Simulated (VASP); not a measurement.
# Mo18HS35N (a cell with a defect) in VASP: single point with PBE

Aim: the single point of Mo18HS35N (a cell with a defect) with PBE.

Program: VASP 6.6.1. These are calculated values, not measurements. Logs are shortened: lines on timing, memory, paths and dates and some standing lists are left out, and cuts for length are marked.

**1. The cell of the first run**

The cell holds a defect, 55 atoms: a = 9.367 Å, b = 9.367 Å, c = 12.083 Å, α = 90.00°, β = 90.00°, γ = 120.00°.

**2. Single point, PBE**

Contents of INCAR:

```
PREC = Accurate
ENCUT = 520
EDIFF = 1E-6
ISMEAR = 0
SIGMA = 0.01
LREAL = Auto
LASPH = T
NELM = 120
ALGO = Normal
ISIF = 2
LWAVE = F
LCHARG = F
GGA = PE
NBANDS = 267
GGA_COMPAT = F
```

Contents of KPOINTS:

```
Automatic mesh
0
Gamma
  1 1 1
  0.25 0.25 0.25
```

Contents of POSCAR:

```
Mo18HS35N
1.0
    9.3669867973      0.0000000815      0.0000000000
   -4.6834934673      8.1120484815      0.0000000000
    0.0000000000      0.0000000000     12.0827026900
Mo S N H
18 35 1 1
Direct
    0.2219284939      0.1127258695      0.2511326778
    0.1124886083      0.2217746926      0.7499006359
    0.2269650756      0.4484573972      0.2490813724
    0.1124659070      0.5552593592      0.7499757837
    0.2220369994      0.7790923636      0.2512829584
    0.1124898112      0.8884808200      0.7499951129
    0.5550856169      0.1123509485      0.2520662387
    0.4457078440      0.2217885988      0.7499541642
    0.5530048495      0.4481162481      0.2491889245
    0.4457843327      0.5551844704      0.7508557593
    0.5527028413      0.7741692791      0.2490482965
    0.4457343500      0.8885044912      0.7499463219
    0.8887512949      0.1123828597      0.2521278024
    0.7791296214      0.2218600317      0.7499555832
    0.8886853296      0.4460202073      0.2520848952
    0.7791741313      0.5552433616      0.7499366205
    0.8884826215      0.7792428666      0.2511377223
    0.7792154550      0.8884651670      0.7499160222
    0.2232594919      0.1112027992      0.6191848937
    0.1150425170      0.2272450247      0.3816118705
    0.2231050902      0.1110368750      0.8807511953
    0.1106267877      0.2234168473      0.1206932596
    0.2239028868      0.4449254119      0.6194839560
    0.1147515427      0.5562067647      0.3816194840
    0.2225911656      0.4441155765      0.8809350426
    0.1105714715      0.5562482998      0.1207168266
    0.2232743263      0.7778314018      0.6192112580
    0.1112135907      0.8898990734      0.3819599878
    0.2231729883      0.7777998171      0.8807889859
    0.1113049490      0.8900012231      0.1204056359
    0.5564842816      0.1111823494      0.6192465848
    0.4445500441      0.2268882947      0.3815668393
    0.5565494409      0.1111144300      0.8807309957
    0.4451705412      0.2229999843      0.1207136882
    0.5562344927      0.4448556608      0.6195458931
    0.5567853304      0.4441653671      0.8809551954
    0.4445242367      0.5564015760      0.1140476514
    0.5561871182      0.7771111306      0.6194680338
    0.4448527789      0.8863647166      0.3815967039
    0.5567850586      0.7782964981      0.8809071514
    0.4449191149      0.8905020821      0.1207183890
    0.8898178011      0.1111387556      0.6191546333
    0.7778613169      0.2231306493      0.3826910760
    0.8898425408      0.1110738556      0.8806685741
    0.7779755347      0.2232350546      0.1218424508
    0.8899456171      0.4445474150      0.6192349386
    0.7741924915      0.5564818895      0.3815857670
    0.8898110332      0.4444260135      0.8807367678
    0.7780539244      0.5560490297      0.1207352919
    0.8899466522      0.7778066576      0.6191983226
    0.7738276668      0.8860198057      0.3815899376
    0.8898658247      0.7777919322      0.8807742663
    0.7777932870      0.8905521557      0.1206791094
    0.4445985832      0.5563728874      0.3417317888
    0.4445055742      0.5563361233      0.4264164292
```

Potentials or basis: VASP PAW PBE potentials, release 64 (Mo_sv, S, N, H).

On the command line:

```
$ cat potpaw_PBE.64/Mo_sv/POTCAR potpaw_PBE.64/S/POTCAR potpaw_PBE.64/N/POTCAR potpaw_PBE.64/H/POTCAR > POTCAR
$ mpirun -np 1 vasp_std > vasp.out
```

OUTCAR:

```text
PREC = Accurate
   ENCUT = 520
   EDIFF = 1E-6
   ISMEAR = 0
   LREAL = Auto
   LASPH = T
   NELM = 120
   ISIF = 2
   GGA = PE

 ion  position               nearest neighbor table
   1  0.222  0.113  0.251-  20 2.39  22 2.39  32 2.40  30 2.40  34 2.40  28 2.40  13 3.12   3 3.12
                             9 3.12   7 3.12  17 3.12   5 3.13
   2  0.112  0.222  0.750-  19 2.39  21 2.39  42 2.40  44 2.40  25 2.40  23 2.40   8 3.12  18 3.12
                             6 3.12  10 3.12  14 3.12   4 3.12
   3  0.227  0.448  0.249-  54 2.09  26 2.39  22 2.40  24 2.40  37 2.40  20 2.41  11 3.05   9 3.06
                             5 3.12   1 3.12  15 3.16  13 3.16
   4  0.112  0.555  0.750-  23 2.39  25 2.39  46 2.40  27 2.40  29 2.40  48 2.40   6 3.12  12 3.12
                            16 3.12  10 3.12  14 3.12   2 3.12
   5  0.222  0.779  0.251-  28 2.39  30 2.39  39 2.40  24 2.40  26 2.40  41 2.40   3 3.12   7 3.12
                            11 3.12  15 3.12  17 3.13   1 3.13
   6  0.112  0.888  0.750-  29 2.39  27 2.39  21 2.40  50 2.40  52 2.40  19 2.40   4 3.12  12 3.12
                             8 3.12  18 3.12  16 3.12   2 3.12
   7  0.555  0.112  0.252-  34 2.39  45 2.40  43 2.40  41 2.40  32 2.40  39 2.41   5 3.12   1 3.12
                            15 3.13  13 3.13   9 3.16  11 3.16
   8  0.446  0.222  0.750-  31 2.39  33 2.39  19 2.40  35 2.40  21 2.40  36 2.40   2 3.12   6 3.12
                            12 3.12  10 3.12  14 3.12  16 3.12
   9  0.553  0.448  0.249-  54 2.08  49 2.40  34 2.40  37 2.40  47 2.40  32 2.40  11 3.06   3 3.06
[... 52 lines left out ...]
  52  0.890  0.778  0.881-  18 2.39   6 2.40  16 2.40
  53  0.778  0.891  0.121-  17 2.39  11 2.40  13 2.40
  54  0.445  0.556  0.342-  55 1.02   9 2.08   3 2.09  11 2.09
  55  0.445  0.556  0.426-  54 1.02

  LATTYP: Found a hexagonal cell.
 ALAT       =     9.3669867973
 C/A-ratio  =     1.2899241721

  Lattice vectors:

 A1 = (   9.3669867973,   0.0000000815,   0.0000000000)
 A2 = (  -4.6834934673,   8.1120484815,   0.0000000000)
 A3 = (   0.0000000000,   0.0000000000,  12.0827026900)

Analysis of symmetry for initial positions (statically):
=====================================================================
 Subroutine PRICEL returns:
 Original cell was already a primitive cell.

 Routine SETGRP: Setting up the symmetry group for a
 hexagonal supercell.

 Subroutine GETGRP returns: Found  1 space group operations
 (whereof  1 operations were pure point group operations)
 out of a pool of 24 trial point group operations.

The static configuration has the point symmetry C_1 .

Analysis of symmetry for dynamics (positions and initial velocities):
=====================================================================
 Subroutine PRICEL returns:
 Original cell was already a primitive cell.

 Routine SETGRP: Setting up the symmetry group for a
 hexagonal supercell.

 Subroutine GETGRP returns: Found  1 space group operations
 (whereof  1 operations were pure point group operations)
 out of a pool of 24 trial point group operations.

The dynamic configuration has the point symmetry C_1 .

 Subroutine INISYM returns: Found  1 space group operations
 (whereof  1 operations are pure point group operations),
 and found     1 'primitive' translations

----------------------------------------------------------------------------------------

                                     Primitive cell

  volume of cell :     918.1096

  direct lattice vectors                    reciprocal lattice vectors
     9.366986797  0.000000081  0.000000000     0.106757917  0.061636713  0.000000000
    -4.683493467  8.112048482  0.000000000    -0.000000001  0.123273424  0.000000000
     0.000000000  0.000000000 12.082702690     0.000000000  0.000000000  0.082762940

  length of vectors
     9.366986797  9.366986795 12.082702690     0.123273424  0.123273424  0.082762940

  position of ions in fractional coordinates (direct lattice)
     0.221928494  0.112725869  0.251132678
     0.112488608  0.221774693  0.749900636
     0.226965076  0.448457397  0.249081372
     0.112465907  0.555259359  0.749975784
     0.222036999  0.779092364  0.251282958
     0.112489811  0.888480820  0.749995113
[... 47 lines left out ...]
     0.444598583  0.556372887  0.341731789
     0.444505574  0.556336123  0.426416429

  ion indices of the primitive-cell ions
   primitive index   ion index
                 1           1
                 2           2
                 3           3
                 4           4
                 5           5
                 6           6
[... 47 lines left out ...]
                54          54
                55          55

----------------------------------------------------------------------------------------

 KPOINTS: Automatic mesh

Automatic generation of k-mesh.
 Grid dimensions read from file:
 generate k-points for:    1    1    1

 Generating k-lattice:

  Cartesian coordinates                     Fractional coordinates (reciprocal lattice)
     0.106757917  0.061636713  0.000000000     1.000000000  0.000000000  0.000000000
    -0.000000001  0.123273424  0.000000000     0.000000000  1.000000000  0.000000000
     0.000000000  0.000000000  0.082762940     0.000000000  0.000000000  1.000000000

  Length of vectors
     0.123273424  0.123273424  0.082762940

  Shift w.r.t. Gamma in fractional coordinates (k-lattice)
     0.250000000  0.250000000  0.250000000

 Subroutine IBZKPT returns following result:
 ===========================================

 Found      6 irreducible k-points:

 Following reciprocal coordinates:
            Coordinates               Weight
  0.250000  0.250000  0.250000      2.000000
 -0.250000  0.500000  0.250000      2.000000
  0.500000  0.250000  0.250000      2.000000
 -0.250000 -0.250000  0.250000      2.000000
  0.250000  0.500000  0.250000      2.000000
  0.500000 -0.250000  0.250000      2.000000
   k-points           NKPTS =      6   k-points in BZ     NKDIM =      6   number of bands    NBANDS=    267
   number of dos      NEDOS =    301   number of ions     NIONS =     55
   total plane-waves  NPLWV = 441000
   dimension x,y,z NGX =    70 NGY =   70 NGZ =   90
   dimension x,y,z NGXF=   140 NGYF=  140 NGZF=  180
   ions per type =              18  35   1   1
   NGX,Y,Z   is equivalent  to a cutoff of  12.42, 12.42, 12.38 a.u.
   NGXF,Y,Z  is equivalent  to a cutoff of  24.85, 24.85, 24.77 a.u.
 SYSTEM =  unknown system
   PREC   = accura    normal or accurate (medium, high low for compatibility)
   ISTART =      0    job   : 0-new  1-cont  2-samecut
   ICHARG =      2    charge: 1-file 2-atom 10-const
   ISPIN  =      1    spin polarized calculation?
   LNONCOLLINEAR =      F non collinear calculations
   LSORBIT =      F    spin-orbit coupling
   LASPH  =      T    aspherical Exc in radial PAW
   ENCUT  =  520.0 eV  38.22 Ry    6.18 a.u.  17.42 17.42 22.47*2*pi/ulx,y,z
   NELM   =    120;   NELMIN=  2; NELMDL= -5     # of ELM steps
   EDIFF  = 0.1E-05   stopping-criterion for ELM
   LREAL  =      T    real-space projection
   EDIFFG = 0.1E-04   stopping-criterion for IOM
   NSW    =      0    number of steps for IOM
   IBRION =     -1    ionic relax: 0-MD 1-quasi-New 2-CG
   NFREE  =      0    steps in history (QN), initial steepest desc. (CG)
   ISIF   =      2    stress and relaxation
   ISYM   =      2    0-nonsym 1-usesym 2-fastsym
   POTIM  = 0.5000    time-step for ionic-motion
   TEBEG  =    0.0;   TEEND  =   0.0 temperature during run
   PSTRESS=    0.0 pullay stress
   NELECT =     468.0000    total number of electrons
   NUPDOWN=      -1.0000    fix difference up-down
   EMIN   =  10.00;   EMAX   =-10.00  energy-range for DOS
   EFERMI =   0.00;   METHOD = LEGACY
   ISMEAR =     0;   SIGMA  =   0.01  broadening in eV -4-tet -1-fermi 0-gaus
   EFERMI_NEDOS =   21; number of points for ismear=-14 and -15
   IALGO  =     38    algorithm
   IMIX   =      4    mixing-type and parameters
     AMIX     =   0.40;   BMIX     =  1.00
     AMIX_MAG =   1.60;   BMIX_MAG =  1.00
  volume/ion in A,a.u.               =      16.69       112.65
  Fermi-wavevector in a.u.,A,eV,Ry     =   1.307752  2.471292 23.268878  1.710214
  Thomas-Fermi vector in A             =   2.438465
   LORBIT       =      0    0 simple, 1 ext, 2 COOP (PROOUT), +10 PAW based schemes
   GGA     = PE    functional components
   LHFCALC =     F    Hartree Fock is set to
   AEXX    =    0.0000 exact exchange contribution
   IVDW    =     0    specifies the selected vdW correction
   LEPSILON=     F    determine dielectric tensor
   LRPA    =     F    only Hartree local field effects (RPA)
 non-spin polarized calculation
 Gauss-broadening in eV      SIGMA  =   0.01
  energy-cutoff  :      520.00
  volume of cell :      918.11
 maximum number of plane-waves:     24710
 NGX is ok and might be reduce to    70
   NGX = 35   NGY = 35   NGZ = 45

 number of electron     468.0000019 magnetization

 Free energy of the ion-electron system (eV)
  ---------------------------------------------------
  ext. energy  EPLUGINS =         0.00000000
  ---------------------------------------------------
  free energy    TOTEN  =      -398.94037603 eV

  energy without entropy =     -398.94037603  energy(sigma->0) =     -398.94037603

 E-fermi :   7.4722     XC(G=0): -11.0877

 val. band max:        7.3900902358   @ k =  -0.2500  -0.2500   0.2500
 cond. band min:       9.0588978387   @ k =   0.5000  -0.2500   0.2500
 fundamental gap:      1.6688076029
 Fermi energy:         7.4722184203

 k-point     1 :       0.2500    0.2500    0.2500
  band No.  band energies     occupation
      1     -53.5011      2.00000
      2     -53.4960      2.00000
      3     -53.4914      2.00000
      4     -53.4900      2.00000
      5     -53.4724      2.00000
      6     -53.4708      2.00000
[... 1483 lines left out ...]
    245       9.6974      0.00000
    246       9.7069      0.00000
 [bands above 246 left out]

------------------------ aborting loop because EDIFF is reached ----------------------------------------

  FORCE on cell =-STRESS in cart. coord.  units (eV):
  Direction    XX          YY          ZZ          XY          YZ          ZX
  --------------------------------------------------------------------------------------
  -------------------------------------------------------------------------------------
  Total       31.7827017     31.0476532     22.1415752     -0.6121550      0.1658454     -0.0057712
  in kB       55.4634470     54.1807264     38.6388827     -1.0682612      0.2894140     -0.0100711
  external PRESSURE =      49.4276854 kB  Pullay stress =       0.0000000 kB

 VOLUME and BASIS-vectors are now :
 -----------------------------------------------------------------------------
  energy-cutoff  :      520.00
  volume of cell :      918.11
      direct lattice vectors                 reciprocal lattice vectors
     9.366986797  0.000000081  0.000000000     0.106757917  0.061636713  0.000000000
    -4.683493467  8.112048482  0.000000000    -0.000000001  0.123273424  0.000000000
     0.000000000  0.000000000 12.082702690     0.000000000  0.000000000  0.082762940

 POSITION                                       TOTAL-FORCE (eV/Angst)
 -----------------------------------------------------------------------------------
      1.55085      0.91444      3.03436         0.135265     -0.061864      0.005377
      0.01500      1.79905      9.06083        -0.116627      0.067110     -0.002085
      0.02563      3.63791      3.00958         0.079953     -0.111650     -0.002997
     -1.54709      4.50429      9.06173        -0.107577      0.069880     -0.003117
     -1.56906      6.32004      3.03618         0.098486     -0.055807     -0.007084
     -3.10750      7.20740      9.06197        -0.117319      0.071737     -0.000439
[... 47 lines left out ...]
      1.55878      4.51332      4.12904        -0.072721      0.052783      0.060547
      1.55808      4.51303      5.15226        -0.004013      0.004760     -0.032066
 -----------------------------------------------------------------------------------
    total drift:                                0.005579      0.013313     -0.001969

  FREE ENERGIE OF THE ION-ELECTRON SYSTEM (eV)
  ---------------------------------------------------
  free  energy   TOTEN  =      -398.9403760291 eV

  energy  without entropy=     -398.9403760291  energy(sigma->0) =     -398.94037603
```

Wall time 86 min (1 thread of Intel Xeon Platinum 8375C at 2.90GHz (Ice Lake), shared host); peak memory 1.5 GiB.

What came out:

```yaml
Free_energy: -398.9404 eV
Pressure: 4.9 GPa
Largest_force: 0.149 eV/Å
Band_gap_on_the_k_mesh: 1.67 eV
```

Forces on the atoms (eV/Å):
```
Mo   0.135 -0.062  0.005
Mo  -0.117  0.067 -0.002
Mo   0.080 -0.112 -0.003
Mo  -0.108  0.070 -0.003
Mo   0.098 -0.056 -0.007
Mo  -0.117  0.072  0.000
Mo   0.107 -0.067  0.002
Mo  -0.111  0.066  0.006
Mo   0.095 -0.063 -0.036
Mo  -0.109  0.062 -0.002
Mo   0.130 -0.034  0.005
Mo  -0.111  0.064  0.000
Mo   0.102 -0.060 -0.008
Mo  -0.109  0.064  0.002
Mo   0.122 -0.057  0.000
Mo  -0.105  0.071  0.008
Mo   0.111 -0.092  0.005
Mo  -0.117  0.068 -0.005
S    0.051 -0.036  0.019
S   -0.058  0.025 -0.021
S    0.053 -0.029 -0.016
S   -0.052  0.016  0.018
S    0.052 -0.037  0.016
S   -0.041  0.044 -0.016
S    0.050 -0.029 -0.019
S   -0.045  0.016  0.020
S    0.050 -0.038  0.017
S   -0.061  0.038 -0.016
S    0.052 -0.030 -0.016
S   -0.057  0.024  0.012
S    0.054 -0.035  0.014
S   -0.040  0.035 -0.013
S    0.051 -0.027 -0.018
S   -0.061  0.040  0.013
S    0.051 -0.037  0.012
S    0.051 -0.029 -0.019
S   -0.033  0.031  0.010
S    0.050 -0.028  0.015
S   -0.049  0.010 -0.012
S    0.052 -0.026 -0.014
S   -0.041  0.031  0.016
S    0.063 -0.036  0.025
S   -0.052  0.034 -0.018
S    0.053 -0.028 -0.016
S   -0.054  0.027  0.016
S    0.049 -0.032  0.015
S   -0.053  0.028 -0.012
S    0.054 -0.030 -0.017
S   -0.054  0.030  0.011
S    0.046 -0.032  0.017
S   -0.048  0.043 -0.020
S    0.057 -0.027 -0.019
S   -0.041  0.033  0.018
N   -0.073  0.053  0.061
H   -0.004  0.005 -0.032
```

Stress tensor (GPa, compression positive):
```
 5.55 -0.11  0.00
-0.11  5.42  0.03
 0.00  0.03  3.86
```

Caveat: the k points lie up to 0.77 Å⁻¹ apart.
